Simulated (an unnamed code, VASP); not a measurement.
## InCl in two plane-wave programs

One calculation is typed for both programs; each brings its own data sets and cutoff. How far apart do they land?

Method: plane waves, with VASP 6.6.1 beside it; single point at LDA, in the unnamed code.

## 1. Set-up

It takes space group Cmc2_1 (No. 36, orthorhombic). Conventional cell: a = 4.411 Å, b = 12.440 Å, c = 4.544 Å, α = 90.00°, β = 90.00°, γ = 90.00°. In has 3 Cl at 2.87 to 3.16 Å nearest. Nearest to Cl lie 3 In at 2.87 to 3.16 Å. Farther neighbours and most contacts between anions are not listed.

## 2. The unnamed code: single point, LDA

The unnamed code runs on its default PAW (the set named soft_2) files.

With cell and atoms fixed, the geometry can't cause a difference; cores, projectors, grids and the points listed under the comparison can.

Input file input.yaml:

```yaml
crystal:
  lattice:
    - [2.205718, -6.219938, 0.0]
    - [2.205718, 6.219938, 0.0]
    - [0.0, 0.0, 4.544146]
  atoms:
    - { symbol: In, position: [0.613621, 0.386379, 0.750097] }
    - { symbol: In, position: [0.386379, 0.613621, 0.250097] }
    - { symbol: Cl, position: [0.844461, 0.155539, 0.765903] }
    - { symbol: Cl, position: [0.155539, 0.844461, 0.265903] }
hamiltonian:
  xc: lda
  pseudopotentials: { kind: paw }
kpoints:
  mp_grid: { grid: [5, 5, 4] }
scf:
  occupations: { method: gaussian, width: 0.01 }
  n_extra_bands: 5
output:
  forces: true
  stress: true
  eigenvalues: true
  write_density: true
  write_potential: true
  elf: true
  volumetric_format: npy
```

Launch:

```bash
$ dft run input.yaml --threads 2 --pin off --max-ram 4608MiB --backend cpu --events-out ev --progress --plain --runs-dir out
```

Numbers of over 12 decimals in the logs are rounded to 6 here.

What it wrote:

```text
scf.n_extra_bands = 5 over 20 filled bands (N_el = 40.0): the run solves 25 bands
Engine: dft, aarch64-unknown-linux-gnu
Pseudopotentials: kind: paw
Pseudopotential: In, paw, valence charge 13, recommended cutoff 420 eV (normal), In.paw
Pseudopotential: Cl, paw, valence charge 7, recommended cutoff 420 eV (normal), Cl.paw
Functional definition: SPW92
  exchange = slater_x
  correlation = pw_c
Crystal: 4 atoms, lattice volume = 124.686 Å³
Basis set: ecut = 420 eV, 2445 PW (Γ)
Bands: 25, of which v1, the nominal top of the filled ones, is band 20 counted from 1 (19 counted from 0)
Symmetry: 4 space group operations
Space group: Cmc21 (ITA 36), of the structure as read, at distance tolerance 5.0e-5 Å
k-points: 27 of 100 (time reversal used)
Non-local potential: In, projectors of the file, l = 0: 2, l = 1: 2, l = 2: 2, l = 3: 2
Non-local potential: Cl, projectors of the file, l = 0: 2, l = 1: 2, l = 2: 2
PAW form: soft (Blöchl's): semilocal exchange-correlation on the pseudo side does not see the compensation charge
PAW frozen core: In, regenerated for the run's functional, and the local potential with it (the file was generated under x = pbe(κ = 0.804, μ = 0.219515), c = pbe(β = 0.066725))
PAW frozen core: Cl, regenerated for the run's functional, and the local potential with it (the file was generated under x = pbe(κ = 0.804, μ = 0.219515), c = pbe(β = 0.066725))
PAW one-centre angular grid: In, 590 points (default); XC on 64 Gauss nodes
PAW one-centre angular grid: Cl, 110 points (default); XC on 64 Gauss nodes
Initial density: superposition of atomic densities (neutral atoms: chi_scale 0, normalization atom), corrected by the library's trained network
Initial wavefunctions: pseudopotential atomic-orbital guess
Functional: x = slater, c = lda
SCF iter   1: F=—  HF=-13005.290761 eV  |F-HF|=—  |Δ(HF+E_count)|=         —  Δρ=6.61e-3  dr2=6.51e-2  ethr=1.77e-3  ⟨swp⟩=7.2  Hψ=3058  notcnv=0
preconditioner: auto → Resta (q_TF=auto, 2.257 Å⁻¹)  ε∞=3.6  [insulator: Δε(μ)=1.573 eV  Ē_g=12.970 eV  σ=0.010 eV  W_gap=1.00  n_scr=26 (ndim 8)  ℏωp=21.0 eV  f_vac=0.028  D(μ)=0.00/eV (n_scr^D=0)  ε∞_Penn≈3.6]
SCF iter   2: F=—  HF=-13005.266975 eV  |F-HF|=—  |Δ(HF+E_count)|=   2.38e-2  Δρ=2.76e-3  dr2=8.80e-3  ethr=1.63e-4  ⟨swp⟩=2.7  Hψ=1340  notcnv=0  defer=27
SCF iter   3: F=—  HF=-13005.264124 eV  |F-HF|=—  |Δ(HF+E_count)|=   2.85e-3  Δρ=7.22e-4  dr2=5.93e-4  ethr=2.20e-5  ⟨swp⟩=3.0  Hψ=1291  notcnv=0  defer=27
SCF iter   4: F=—  HF=-13005.263982 eV  |F-HF|=—  |Δ(HF+E_count)|=   1.42e-4  Δρ=1.82e-4  dr2=5.20e-5  ethr=1.48e-6  ⟨swp⟩=2.9  Hψ=1145  notcnv=0  defer=27
SCF iter   5: F=—  HF=-13005.263972 eV  |F-HF|=—  |Δ(HF+E_count)|=   9.83e-6  Δρ=4.79e-5  dr2=3.49e-6  ethr=1.30e-7  ⟨swp⟩=2.9  Hψ=1184  notcnv=0  defer=27
SCF iter   6: F=—  HF=-13005.263974 eV  |F-HF|=—  |Δ(HF+E_count)|=   1.38e-6  Δρ=9.48e-6  dr2=1.38e-7  ethr=8.72e-9  ⟨swp⟩=2.7  Hψ=1209  notcnv=0  defer=27
SCF iter   7: F=-13005.263974 eV  HF=-13005.263974 eV  |F-HF|=6.13e-9  |Δ(HF+E_count)|=   2.61e-8  Δρ=2.87e-6  dr2=1.26e-8  ethr=2.50e-10  ⟨swp⟩=12.6  Hψ=4779  notcnv=0
SCF 1 converged in 7 iterations: F = -13005.263974 eV  dr2 = 1.26e-8
  greatest PAW one-centre occupation: 0.985 electrons in one spin orbital (limit 2), on the In atom at site 1 (counted from 0), in its partial waves of l = 2
SCF converged after 7 iterations
Free energy (F): -13005.263974 eV
Harris-Foulkes:  -13005.263974 eV  (|F-HF|=6.13e-9)
Internal energy: -13005.263974 eV  (E = F + TS)
E sigma→0 (E₀):  -13005.263974 eV
Fermi energy:    4.694609 eV
--- Per-component energies (eV) ---
  E_band       = -212.684526
  E_kinetic    = 796.862001
  E_local      = -3143.734538  (includes V_loc(G=0)·N_el)
  E_nonlocal   = 798.914700
  E_hartree    = 1181.522534
  E_xc         = -637.537231
  E_vxc        = -442.443763  (∫ρ·V_xc dr)
  E_paw        = -9270.418615  (= ΣΔE_a)
  E_vpaw       = -585.331973  (= ΣTr[D̂ρ^β])
  E_aug_tail   = 0.000248  (compensation charges beyond the density's cutoff)
  E_ewald      = -2731.823129
  E_core_change = 0.950056  (= ΣΔE_core)
  E_smearing   = -0.000000  (= −TS)
  E_closure    = 0.000000  (closes the sum)
  Σ components = -13005.263974   (vs F -13005.263974, Δ=0.00e0)
--- Forces (eV/Å), atoms counted from 1 ---
  atom   1  In     0.00000000    -0.20371016    -0.01174999
  atom   2  In     0.00000000     0.20371016    -0.01174999
  atom   3  Cl     0.00000000     0.09819580     0.01173927
  atom   4  Cl     0.00000000    -0.09819580     0.01173927
  max |Σ_I F_I| component: 2.14e-5 eV/Å
--- Stress (GPa, compression-positive) ---
       -3.331037       0.000000       0.000000
        0.000000      -3.367579       0.000000
        0.000000       0.000000      -3.566640
  P = ⅓ Tr σ = -3.4218 GPa (-34.218 kbar)
--- Band table (eV; the first three rows and the last of 27) ---
  k-point 0: bands = [... 16 lower, 1.0900, 1.5473, 1.6147, 3.0828, 7.5825, 8.4327, 8.4867, 9.2125, ... 1 higher]
  k-point 1: bands = [... 16 lower, 1.2650, 1.6128, 2.2895, 3.2693, 6.8385, 7.9441, 8.0754, 8.1179, ... 1 higher]
  k-point 2: bands = [... 16 lower, 1.5666, 1.5666, 3.1923, 3.1923, 6.4414, 6.4414, 7.9903, 7.9903, ... 1 higher]
  k-point 26: bands = [... 16 lower, 1.5682, 1.5682, 3.2950, 3.2950, 5.9158, 5.9158, 8.2392, 8.2392, ... 1 higher]
```

Run time: 10 s. Hardware: 2 threads of Arm Neoverse N1, shared host; peak memory 0.36 GiB.

The run ends at a pressure of -3.42 GPa, with forces up to 0.20 eV/Å.

## 3. VASP: single point, LDA

The same cell, functional (in two slightly different forms), mesh and smearing now go to VASP, with its own data sets and cutoff.

Lines of VASP's logs that name or quote its potential files are left out.

Input file INCAR:

```
SYSTEM = InCl
PREC = Accurate
ENCUT = 400
EDIFF = 1E-07
NELM = 100
ISMEAR = 0
SIGMA = 0.01
LREAL = .FALSE.
ALGO = Normal
GGA = CA
NBANDS = 26
LORBIT = 11
LWAVE = .FALSE.
LCHARG = .FALSE.
KPAR = 2
```

Input file POSCAR:

```
InCl
1.0
    2.2057180000     -6.2199380000      0.0000000000
    2.2057180000      6.2199380000      0.0000000000
    0.0000000000      0.0000000000      4.5441460000
In Cl
2 2
Direct
    0.6136210000      0.3863790000      0.7500970000
    0.3863790000      0.6136210000      0.2500970000
    0.8444610000      0.1555390000      0.7659030000
    0.1555390000      0.8444610000      0.2659030000
```

Input file KPOINTS:

```
Automatic mesh
0
Gamma
5 5 4
0 0 0
```

The projector-augmented-wave data sets are In_d and Cl (PBE family, release 64).

Launch:

```bash
$ mpirun -np 2 vasp_std
```

What it wrote:

```text
[banner, memory and clock lines left out]
running    2 mpi-ranks, on    1 nodes
 distrk:  each k-point on    1 cores,    2 groups
 distr:  one band on    1 cores,    1 groups

 POSCAR found type information on POSCAR InCl
 POSCAR found :  2 types and       4 ions
|                                                                             |
|               ----> ADVICE to this user running VASP <----                  |
|                                                                             |
|     You enforced a specific xc type in the INCAR file but a different       |
|     [... a line on the potential file left out ...]
|     I HOPE YOU KNOW WHAT YOU ARE DOING!                                     |
|                                                                             |

 LDA part: xc-table for (Slater(with rela. corr.)+CA(PZ))
 , standard interpolation
 POSCAR, INCAR and KPOINTS ok, starting setup
 FFT: planning ... GRIDC
 FFT: planning ... GRID_SOFT
 FFT: planning ... GRID
 WAVECAR not read
 entering main loop
       N       E                     dE             d eps       ncg     rms          rms(c)
DAV:   1     0.347016602648E+03    0.34702E+03   -0.16324E+04  1404   0.142E+03
DAV:   2     0.313730946568E+02   -0.31564E+03   -0.30841E+03  1504   0.363E+02
DAV:   3    -0.124491237617E+02   -0.43822E+02   -0.42869E+02  1806   0.146E+02
DAV:   4    -0.143579383810E+02   -0.19088E+01   -0.19022E+01  1658   0.343E+01
DAV:   5    -0.144334685536E+02   -0.75530E-01   -0.75514E-01  1918   0.631E+00    0.554E+00
DAV:   6    -0.139472810710E+02    0.48619E+00   -0.10548E+00  2126   0.872E+00    0.292E+00
DAV:   7    -0.139288096134E+02    0.18471E-01   -0.29297E-01  1726   0.366E+00    0.117E+00
DAV:   8    -0.139260590140E+02    0.27506E-02   -0.29511E-02  2026   0.135E+00    0.572E-01
DAV:   9    -0.139252820802E+02    0.77693E-03   -0.34580E-03  1848   0.537E-01    0.141E-01
DAV:  10    -0.139253815773E+02   -0.99497E-04   -0.65514E-04  1836   0.136E-01    0.128E-01
DAV:  11    -0.139253965486E+02   -0.14971E-04   -0.75411E-05  1846   0.115E-01    0.198E-02
DAV:  12    -0.139253949648E+02    0.15839E-05   -0.15427E-05  1834   0.271E-02    0.106E-02
DAV:  13    -0.139253948828E+02    0.81963E-07   -0.13858E-06  1752   0.125E-02    0.648E-03
DAV:  14    -0.139253948769E+02    0.58590E-08   -0.15678E-07   874   0.318E-03
   1 F= -.13925395E+02 E0= -.13925395E+02  d E =-.137589E-44
```

Hardware: 2 MPI ranks of AMD EPYC 9R14 (Zen 4), shared host.

From OUTCAR (step 3):

```text
ion  position               nearest neighbor table
   1  0.614  0.386  0.750-   3 2.87   4 3.16   4 3.16   4 3.26   4 3.26   2 3.63   2 3.63
   2  0.386  0.614  0.250-   4 2.87   3 3.16   3 3.16   3 3.26   3 3.26   1 3.63   1 3.63
   3  0.844  0.156  0.766-   1 2.87   2 3.16   2 3.16   2 3.26   2 3.26
   4  0.156  0.844  0.266-   2 2.87   1 3.16   1 3.16   1 3.26   1 3.26

  LATTYP: Found a base centered orthorhombic cell.
 ALAT       =     4.4114360000
 B/A-ratio  =     2.8199153292
 C/A-ratio  =     1.0300831747

 Subroutine GETGRP returns: Found  4 space group operations
 (whereof  2 operations were pure point group operations)

The static configuration has the point symmetry C_1h.
 The point group associated with its full space group is C_2v.

 Found     27 irreducible k-points:

   k-points           NKPTS =     27   k-points in BZ     NKDIM =     27   number of bands    NBANDS=     26

   dimension x,y,z NGX =    48 NGY =   48 NGZ =   30
   dimension x,y,z NGXF=    96 NGYF=   96 NGZF=   60

   ENCUT  =  400.0 eV  29.40 Ry    5.42 a.u.  10.76 10.76  7.41*2*pi/ulx,y,z

   NELECT =      40.0000    total number of electrons

 k-points in reciprocal lattice and weights: Automatic mesh
   0.00000000  0.00000000  0.00000000       0.010
   0.20000000  0.00000000  0.00000000       0.040
   0.40000000 -0.00000000  0.00000000       0.040
   0.20000000  0.20000000  0.00000000       0.020
   0.40000000  0.20000000  0.00000000       0.040
  -0.40000000  0.20000000  0.00000000       0.040
  -0.20000000  0.20000000  0.00000000       0.020
   0.40000000  0.40000000  0.00000000       0.020
  -0.40000000  0.40000000  0.00000000       0.020
[...]
0.40000000  0.40000000  0.50000000       0.020
  -0.40000000  0.40000000  0.50000000       0.020

 average (electrostatic) potential at core
       1 -97.5996       2 -97.5996       3 -92.6098       4 -92.6098

 E-fermi :   2.3734

 k-point     1 :       0.0000    0.0000    0.0000
  band No.  band energies     occupation
    ...
     16      -0.7897      2.00000
     17      -0.5416      2.00000
     18      -0.0825      2.00000
     19      -0.0150      2.00000
     20       1.4729      2.00000
     21       5.9598      0.00000
     22       6.8121      0.00000
     23       6.8669      0.00000
     24       7.6014      0.00000
     25       8.3649      0.00000
    ...

 k-point     2 :       0.2000    0.0000    0.0000
  band No.  band energies     occupation
    ...
     16      -0.6394      2.00000
     17      -0.2475      2.00000
     18       0.0067      2.00000
     19       0.5843      2.00000
     20       1.6576      2.00000
     21       4.9591      0.00000
     22       6.3757      0.00000
     23       6.6767      0.00000
     24       6.8848      0.00000
     25       7.7639      0.00000
    ...

 k-point     3 :       0.4000   -0.0000    0.0000
  band No.  band energies     occupation
    ...
     16      -0.2890      2.00000
     17      -0.1356      2.00000
     18      -0.0218      2.00000
     19       1.2046      2.00000
     20       2.1846      2.00000
     21       4.2313      0.00000
     22       5.2398      0.00000
     23       5.6470      0.00000
     24       6.0527      0.00000
     25       7.0837      0.00000
    ...

  Total       -2.5863507     -2.6092990     -2.7797457      0.0000000      0.0000000      0.0000000
  in kB      -33.2337757    -33.5286531    -35.7188386      0.0000000      0.0000000      0.0000000
  external PRESSURE =     -34.1604225 kB  Pullay stress =       0.0000000 kB

  energy-cutoff  :      400.00
  volume of cell :      124.69
      direct lattice vectors                 reciprocal lattice vectors
     2.205718000 -6.219938000  0.000000000     0.226683556 -0.080386653  0.000000000
     2.205718000  6.219938000  0.000000000     0.226683556  0.080386653  0.000000000
     0.000000000  0.000000000  4.544146000     0.000000000  0.000000000  0.220063352

 POSITION                                       TOTAL-FORCE (eV/Angst)
 -----------------------------------------------------------------------------------
      2.20572     -1.41343      3.40855         0.000000     -0.187971     -0.010612
      2.20572      1.41343      1.13648         0.000000      0.187971     -0.010612
      2.20572     -4.28505      3.48038         0.000000      0.094082      0.010612
      2.20572      4.28505      1.20830         0.000000     -0.094082      0.010612
 -----------------------------------------------------------------------------------
    total drift:                                0.000001     -0.000000     -0.000144

  FREE ENERGIE OF THE ION-ELECTRON SYSTEM (eV)
  ---------------------------------------------------
  free  energy   TOTEN  =       -13.9253948769 eV

  energy  without entropy=      -13.9253948769  energy(sigma->0) =      -13.92539488

 total charge
# of ion       s       p       d       tot
------------------------------------------
    1        1.163   0.181   9.854  11.198
    2        1.163   0.181   9.854  11.198
    3        1.589   3.425   0.000   5.014
    4        1.589   3.425   0.000   5.014
--------------------------------------------------
tot          5.504   7.212  19.709  32.425

[... 3 further parts left out ...]
```

The PAW data sets were made with PBE, though LDA sets exist; this is a small mismatch.

## 4. Differences

Known differences besides the PAW data sets themselves: the two LDA forms differ slightly; the cutoff is 420 eV in the unnamed code and 400 eV in VASP; the unnamed code makes its cores anew for this functional, VASP keeps those of its PBE data sets. Total energies have different zeros and are not compared.

Compared:

| quantity | unnamed code | VASP | difference |
| --- | --- | --- | --- |
| pressure (GPa) | -3.42 | -3.42 | -0.01 |
| gap on the k mesh (eV) | 1.635 | 1.610 | +0.025 |

Forces (eV/Å; atoms numbered as in POSCAR):

| atom | unnamed code x, y, z | VASP x, y, z |
| --- | --- | --- |
| In1 | 0.000, -0.204, -0.012 | 0.000, -0.188, -0.011 |
| In2 | 0.000, 0.204, -0.012 | 0.000, 0.188, -0.011 |
| Cl3 | 0.000, 0.098, 0.012 | 0.000, 0.094, 0.011 |
| Cl4 | 0.000, -0.098, 0.012 | 0.000, -0.094, 0.011 |

The forces differ by 6.7 meV/Å r.m.s., which is 7.8 % of the r.m.s. force of 0.09 eV/Å (both taken over all components). The unnamed code's pressure holds a Pulay correction of 0.01 GPa; VASP's holds none.

## 5. Looking for the cause

An all-electron run, which needs no data sets, serves as referee.

| run | r.m.s. force difference (meV/Å) |
| --- | --- |
| as above | 6.7 |
| unnamed code's all-electron LAPW method | 6.5 |

The further unnamed-code run took 46 s on 2 threads of Arm Neoverse N1, shared host.

## 6. Results

| Property | Result |
| --- | --- |
| r.m.s. force difference (single point, LDA) | 6.7 meV/Å |

In words: The r.m.s. force difference is 6.7 meV/Å (single point, LDA), within the 12 meV/Å picked in this series as the mark of a large difference. For single point, LDA: no further run halves the r.m.s. force difference; only the unnamed code's side was varied. The all-electron run, which needs no data set, lies 6.5 meV/Å from VASP, against 6.7 for the unnamed code's PAW result. Differences of this kind measure data sets and numerical settings, not the functional's error against experiment.

[Lines on the potential files, build, host, timing and source positions are cut from VASP's logs without a mark.]

[Logs are printed without paths, hosts, clocks, repeated set-up lines and the standing remarks that a program may print on its own settings, such as how far it seeks lower states.]

[Hosts, paths, dates, database ids (printed as entryN), source tags and the programs' standing remarks are cut or masked in the printed files.]
